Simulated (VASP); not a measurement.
# BiAu2 (Fd-3m) in VASP: further runs

The runs below take BiAu2 through single point, with PBEsol.

Program: VASP 6.6.1. These are calculated values, not measurements. Logs are shortened: lines on timing, memory, paths and dates and some standing lists are left out, and cuts for length are marked.

### Step 1. The cell of the first run

Symmetry: Fd-3m, No. 227, cubic system. Conventional cell: a = 7.942 Å, b = 7.942 Å, c = 7.942 Å, α = 90.00°, β = 90.00°, γ = 90.00°. Bi (site symmetry -43m) has 12 Au at 3.29 Å and 4 Bi at 3.44 Å within 4.3 Å. Within 3.7 Å of Au (site symmetry -3m) lie 6 Au at 2.81 Å and 6 Bi at 3.29 Å.

### Step 2. Single point, PBEsol

The input, INCAR:

```
SYSTEM = BiAu2
PREC = Accurate ; ENCUT = 520
EDIFF = 1E-6 ; ISMEAR = 0
SIGMA = 0.1 ; LREAL = .False.
LASPH = .True. ; NELM = 60
ALGO = Fast ; ISIF = 2
LWAVE = .False. ; LCHARG = .False.
GGA = PS ; NBANDS = 46
```

The input, KPOINTS:

```
Automatic mesh
0
Gamma
  8 8 8
  0 0 0
```

The input, POSCAR:

```
BiAu2
1.0
    0.0000000000      3.9710000000      3.9710000000
    3.9710000000      0.0000000000      3.9710000000
    3.9710000000      3.9710000000      0.0000000000
Bi Au
2 4
Direct
    0.5000000000      0.5000000000      0.5000000000
    0.7500000000      0.7500000000      0.7500000000
    0.1250000000      0.1250000000      0.1250000000
    0.6250000000      0.1250000000      0.1250000000
    0.1250000000      0.1250000000      0.6250000000
    0.1250000000      0.6250000000      0.1250000000
```

Potentials or basis: VASP PAW PBE potentials, release 64 (Bi_d, Au).

Command:

```sh
$ cat potpaw_PBE.64/Bi_d/POTCAR potpaw_PBE.64/Au/POTCAR > POTCAR
$ mpirun -np 1 vasp_std > vasp.out
```

OUTCAR:

```text
SYSTEM = BiAu2
   PREC = Accurate
   ENCUT = 520
   EDIFF = 1E-6
   ISMEAR = 0
   LREAL = .False.
   LASPH = .True.
   NELM = 60
   ISIF = 2
   GGA = PS

 ion  position               nearest neighbor table
   1  0.500  0.500  0.500-   6 3.29   4 3.29   3 3.29   5 3.29   5 3.29   5 3.29   3 3.29   4 3.29
                             6 3.29   4 3.29   3 3.29   6 3.29   2 3.44   2 3.44   2 3.44   2 3.44
   2  0.750  0.750  0.750-   5 3.29   3 3.29   4 3.29   6 3.29   4 3.29   6 3.29   3 3.29   6 3.29
                             5 3.29   3 3.29   5 3.29   4 3.29   1 3.44   1 3.44   1 3.44   1 3.44
   3  0.125  0.125  0.125-   4 2.81   5 2.81   6 2.81   5 2.81   6 2.81   4 2.81   1 3.29   2 3.29
                             1 3.29   2 3.29   1 3.29   2 3.29
   4  0.625  0.125  0.125-   3 2.81   5 2.81   6 2.81   3 2.81   5 2.81   6 2.81   2 3.29   1 3.29
                             2 3.29   1 3.29   1 3.29   2 3.29
   5  0.125  0.125  0.625-   3 2.81   3 2.81   4 2.81   6 2.81   6 2.81   4 2.81   1 3.29   2 3.29
                             1 3.29   2 3.29   1 3.29   2 3.29
   6  0.125  0.625  0.125-   3 2.81   5 2.81   3 2.81   4 2.81   5 2.81   4 2.81   1 3.29   2 3.29
                             2 3.29   1 3.29   1 3.29   2 3.29

  LATTYP: Found a face centered cubic cell.
 ALAT       =     7.9420000000

  Lattice vectors:

 A1 = (   0.0000000000,   3.9710000000,   3.9710000000)
 A2 = (   3.9710000000,   0.0000000000,   3.9710000000)
 A3 = (   3.9710000000,   3.9710000000,   0.0000000000)

Analysis of symmetry for initial positions (statically):
=====================================================================
 Subroutine PRICEL returns:
 Original cell was already a primitive cell.

 Routine SETGRP: Setting up the symmetry group for a
 face centered cubic supercell.

 Subroutine GETGRP returns: Found 48 space group operations
 (whereof 24 operations were pure point group operations)
 out of a pool of 48 trial point group operations.

The static configuration has the point symmetry T_d .
 The point group associated with its full space group is O_h .

Analysis of symmetry for dynamics (positions and initial velocities):
=====================================================================
 Subroutine PRICEL returns:
 Original cell was already a primitive cell.

 Routine SETGRP: Setting up the symmetry group for a
 face centered cubic supercell.

 Subroutine GETGRP returns: Found 48 space group operations
 (whereof 24 operations were pure point group operations)
 out of a pool of 48 trial point group operations.

The dynamic configuration has the point symmetry T_d .
 The point group associated with its full space group is O_h .

[... 114 lines left out ...]
   POTIM  = 0.5000    time-step for ionic-motion
   TEBEG  =    0.0;   TEEND  =   0.0 temperature during run
   PSTRESS=    0.0 pullay stress
   NELECT =      74.0000    total number of electrons
   NUPDOWN=      -1.0000    fix difference up-down
   EMIN   =  10.00;   EMAX   =-10.00  energy-range for DOS
   EFERMI =   0.00;   METHOD = LEGACY
   ISMEAR =     0;   SIGMA  =   0.10  broadening in eV -4-tet -1-fermi 0-gaus
   EFERMI_NEDOS =   21; number of points for ismear=-14 and -15
   IALGO  =     68    algorithm
   IMIX   =      4    mixing-type and parameters
     AMIX     =   0.40;   BMIX     =  1.00
     AMIX_MAG =   1.60;   BMIX_MAG =  1.00
  volume/ion in A,a.u.               =      20.87       140.86
  Fermi-wavevector in a.u.,A,eV,Ry     =   1.373754  2.596018 25.676902  1.887199
  Thomas-Fermi vector in A             =   2.499242
   LORBIT       =      0    0 simple, 1 ext, 2 COOP (PROOUT), +10 PAW based schemes
   GGA     = PS    functional components
   LHFCALC =     F    Hartree Fock is set to
   AEXX    =    0.0000 exact exchange contribution
   IVDW    =     0    specifies the selected vdW correction
   LEPSILON=     F    determine dielectric tensor
   LRPA    =     F    only Hartree local field effects (RPA)
 non-spin polarized calculation
 RMM-DIIS sequential band-by-band and
 Gauss-broadening in eV      SIGMA  =   0.10
  energy-cutoff  :      520.00
  volume of cell :      125.24
 maximum number of plane-waves:      3398
 NGX is ok and might be reduce to    42
   NGX = 21   NGY = 21   NGZ = 21

 number of electron      73.9999985 magnetization

 Free energy of the ion-electron system (eV)
  ---------------------------------------------------
  ext. energy  EPLUGINS =         0.00000000
  ---------------------------------------------------
  free energy    TOTEN  =       -24.68910452 eV

  energy without entropy =      -24.67865182  energy(sigma->0) =      -24.68387817

 E-fermi :   9.0959     XC(G=0): -11.9821

 val. band max:        9.0795535536   @ k =   0.5000   0.1250   0.0000
 cond. band min:       9.1164190786   @ k =  -0.2500   0.1250   0.0000
 fundamental gap:      0.0368655249
 Fermi energy:         9.0959270776

 k-point     1 :       0.0000    0.0000    0.0000
  band No.  band energies     occupation
      1     -13.9478      2.00000
      2     -13.9478      2.00000
      3     -13.9478      2.00000
      4     -13.9293      2.00000
      5     -13.9293      2.00000
      6     -13.8580      2.00000
[... 1165 lines left out ...]
     45      15.1877      0.00000
     46      16.2849      0.00000

 [... further k-points ...]

------------------------ aborting loop because EDIFF is reached ----------------------------------------

  FORCE on cell =-STRESS in cart. coord.  units (eV):
  Direction    XX          YY          ZZ          XY          YZ          ZX
  --------------------------------------------------------------------------------------
  -------------------------------------------------------------------------------------
  Total       -0.0851936     -0.0851936     -0.0851936      0.0000000     -0.0000000     -0.0000000
  in kB       -1.0899026     -1.0899026     -1.0899026      0.0000000     -0.0000000     -0.0000000
  external PRESSURE =      -1.0899026 kB  Pullay stress =       0.0000000 kB

 VOLUME and BASIS-vectors are now :
 -----------------------------------------------------------------------------
  energy-cutoff  :      520.00
  volume of cell :      125.24
      direct lattice vectors                 reciprocal lattice vectors
     0.000000000  3.971000000  3.971000000    -0.125912868  0.125912868  0.125912868
     3.971000000  0.000000000  3.971000000     0.125912868 -0.125912868  0.125912868
     3.971000000  3.971000000  0.000000000     0.125912868  0.125912868 -0.125912868

 POSITION                                       TOTAL-FORCE (eV/Angst)
 -----------------------------------------------------------------------------------
      3.97100      3.97100      3.97100        -0.000000     -0.000000     -0.000000
      5.95650      5.95650      5.95650         0.000000      0.000000      0.000000
      0.99275      0.99275      0.99275        -0.000000     -0.000000      0.000000
      0.99275      2.97825      2.97825        -0.000000     -0.000000      0.000000
      2.97825      2.97825      0.99275        -0.000000     -0.000000      0.000000
      2.97825      0.99275      2.97825        -0.000000     -0.000000      0.000000
 -----------------------------------------------------------------------------------
    total drift:                               -0.000000     -0.000000      0.000000

  FREE ENERGIE OF THE ION-ELECTRON SYSTEM (eV)
  ---------------------------------------------------
  free  energy   TOTEN  =       -24.6891045171 eV

  energy  without entropy=      -24.6786518194  energy(sigma->0) =      -24.68387817
```

OSZICAR:

```text
N       E                     dE             d eps       ncg     rms          rms(c)
DAV:   1     0.802932397258E+03    0.80293E+03   -0.36660E+04  2686   0.188E+03
DAV:   2     0.653546899353E+02   -0.73758E+03   -0.71188E+03  2726   0.522E+02
DAV:   3    -0.219450659659E+02   -0.87300E+02   -0.83230E+02  2936   0.169E+02
DAV:   4    -0.260456596396E+02   -0.41006E+01   -0.40473E+01  2984   0.369E+01
DAV:   5    -0.262125749841E+02   -0.16692E+00   -0.16687E+00  3622   0.783E+00    0.154E+01
RMM:   6    -0.248115319128E+02    0.14010E+01   -0.45599E+00  2808   0.922E+00    0.104E+01
RMM:   7    -0.247073993876E+02    0.10413E+00   -0.28891E-01  3326   0.296E+00    0.551E+00
RMM:   8    -0.246899176038E+02    0.17482E-01   -0.10847E-01  3351   0.169E+00    0.485E-01
RMM:   9    -0.246888020323E+02    0.11156E-02   -0.24681E-02  3836   0.116E+00    0.140E-01
RMM:  10    -0.246890541366E+02   -0.25210E-03   -0.54013E-03  4063   0.383E-01    0.923E-02
RMM:  11    -0.246891034001E+02   -0.49263E-04   -0.71259E-04  4434   0.152E-01    0.478E-02
RMM:  12    -0.246891024558E+02    0.94425E-06   -0.74837E-05  3716   0.536E-02    0.777E-03
RMM:  13    -0.246891048328E+02   -0.23770E-05   -0.24730E-05  4039   0.258E-02    0.597E-03
RMM:  14    -0.246891045171E+02    0.31568E-06   -0.22931E-06  1775   0.865E-03
   1 F= -.24689105E+02 E0= -.24683878E+02  d E =-.104527E-01
```

Wall time 95 s (1 thread of Intel Xeon 6975P-C (Granite Rapids), shared host); peak memory 0.33 GiB.

What came out:

```yaml
Free_energy: -24.6891 eV
Pressure: -0.1 GPa
Band_gap_on_the_k_mesh: zero (bands 37 and 38 overlap by 2.10 eV)
```

Caveat: the PAW data sets were made with another functional, which shifts forces and pressure a little; spin-orbit coupling is left out, which moves the levels of the heavy elements.

### Step 3. Single point, PBEsol (21.52 Å³/atom)

This run uses another cell than the first one, of 21.52 Å³/atom.

The input, INCAR:

```
SYSTEM = BiAu2
PREC = Accurate ; ENCUT = 520
EDIFF = 1E-7 ; ISMEAR = 0
SIGMA = 0.1 ; LREAL = .False.
LASPH = .True. ; NELM = 100
ALGO = Fast ; ISIF = 2
LWAVE = .False. ; LCHARG = .False.
GGA = PS ; NBANDS = 46
```

The input, KPOINTS:

```
regular mesh
0
Gamma
  8 8 8
  0 0 0
```

Edit POSCAR of step 2 so:

```diff
@@ -2,5 +2,5 @@
 1.0
-    0.0000000000      3.9710000000      3.9710000000
-    3.9710000000      0.0000000000      3.9710000000
-    3.9710000000      3.9710000000      0.0000000000
+    0.0000000000      4.0115489229      4.0115489229
+    4.0115489229      0.0000000000      4.0115489229
+    4.0115489229      4.0115489229      0.0000000000
 Bi Au
```

Potentials or basis: VASP PAW PBE potentials, release 64 (Bi_d, Au).

Command:

```sh
$ cat potpaw_PBE.64/Bi_d/POTCAR potpaw_PBE.64/Au/POTCAR > POTCAR
$ mpirun -np 1 vasp_std > vasp.out
```

It took 99 s on 1 thread of Intel Xeon 6975P-C (Granite Rapids), shared host; peak memory 0.33 GiB.

It converged, with:

* Free energy: -24.6465 eV
* Pressure: -3.5 GPa
* Band gap on the k mesh: zero (bands 37 and 38 overlap by 2.02 eV)

Levels at points of the mesh, in eV from the Fermi level:
```
           k point  band 33  band 34  band 35  band 36  band 37  band 38  band 39  band 40  band 41  band 42
(0.00, 0.00, 0.00)    -1.90    -1.60    -1.60    -1.60     0.04     0.04     0.04     0.23     2.23     2.23
(0.50, 0.00, 0.00)    -2.64    -1.85    -1.85    -1.60     0.36     0.63     0.63     2.17     3.38     3.38
(0.50, 0.50, 0.00)    -3.03    -3.03    -1.41    -1.41     1.26     1.26     2.94     2.94     3.21     3.21
```

Caveat: the cell stands under tension; the PAW data sets were made with another functional, which shifts forces and pressure a little; spin-orbit coupling is left out, which moves the levels of the heavy elements.

### Step 4. Single point, PBEsol (22.15 Å³/atom)

This run uses another cell than the first one, of 22.15 Å³/atom.

The input, INCAR:

```
SYSTEM = BiAu2
PREC = Accurate
ENCUT = 520
EDIFF = 1E-6
ISMEAR = 0
SIGMA = 0.1
LREAL = .False.
LASPH = .True.
NELM = 60
ALGO = Fast
ISIF = 2
LWAVE = .False.
LCHARG = .False.
GGA = PS
NBANDS = 46
```

KPOINTS is that of step 3.

Edit POSCAR of step 3 so:

```diff
@@ -2,5 +2,5 @@
 1.0
-    0.0000000000      4.0115489229      4.0115489229
-    4.0115489229      0.0000000000      4.0115489229
-    4.0115489229      4.0115489229      0.0000000000
+    0.0000000000      4.0501238751      4.0501238751
+    4.0501238751      0.0000000000      4.0501238751
+    4.0501238751      4.0501238751      0.0000000000
 Bi Au
```

Command:

```sh
$ cat potpaw_PBE.64/Bi_d/POTCAR potpaw_PBE.64/Au/POTCAR > POTCAR
$ mpirun -np 1 vasp_std > vasp.out
```

It took 1.7 min on 1 thread of Intel Xeon 6975P-C (Granite Rapids), shared host; peak memory 0.39 GiB.

The run converged. Its results:

| Quantity | Value |
| --- | --- |
| Free energy | -24.5328 eV |
| Pressure | -6.3 GPa |
| Band gap on the k mesh | zero (bands 37 and 38 overlap by 1.95 eV) |

Levels at points of the mesh, in eV from the Fermi level:
```
           k point  band 34  band 35  band 36  band 37  band 38  band 39  band 40  band 41
(0.00, 0.00, 0.00)    -1.61    -1.61    -1.61     0.01     0.01     0.01     0.30     2.28
(0.50, 0.00, 0.00)    -1.80    -1.80    -1.61     0.35     0.59     0.59     2.09     3.25
(0.50, 0.50, 0.00)    -2.96    -1.40    -1.40     1.22     1.22     2.83     2.83     3.11
```

Caveat: the cell stands under tension; the PAW data sets were made with another functional, which shifts forces and pressure a little; spin-orbit coupling is left out, which moves the levels of the heavy elements.

### Step 5. Overview

| cell | further INCAR settings | gap on the mesh (eV) | pressure (GPa) |
| --- | --- | --- | --- |
| a = 5.616 Å, angles 60.0°, 6 atoms | ALGO = Fast; EDIFF = 1e-06; NBANDS = 46 | none | -0.1 |
| a = 5.673 Å, angles 60.0°, 6 atoms | ALGO = Fast; EDIFF = 1e-07; NBANDS = 46 | none | -3.5 |
| a = 5.728 Å, angles 60.0°, 6 atoms | ALGO = Fast; EDIFF = 1e-06; NBANDS = 46 | none | -6.3 |

Alike in all rows: task single point; level PBEsol; potentials or basis VASP PAW PBE potentials, release 64 (Bi_d, Au); no spin polarisation; k mesh 8 × 8 × 8; cutoff (eV) 520; smearing gaussian 0.1 eV.

Caveats: the PAW data sets were made with another functional, which shifts forces and pressure a little; spin-orbit coupling is left out, which moves the levels of the heavy elements; the cell stands under tension (at least some runs).

Total energies depend on the potentials used, so only differences within one code and one set of settings carry meaning.

The gap in the log of VASP goes by the Fermi energy; the results here count the filled bands.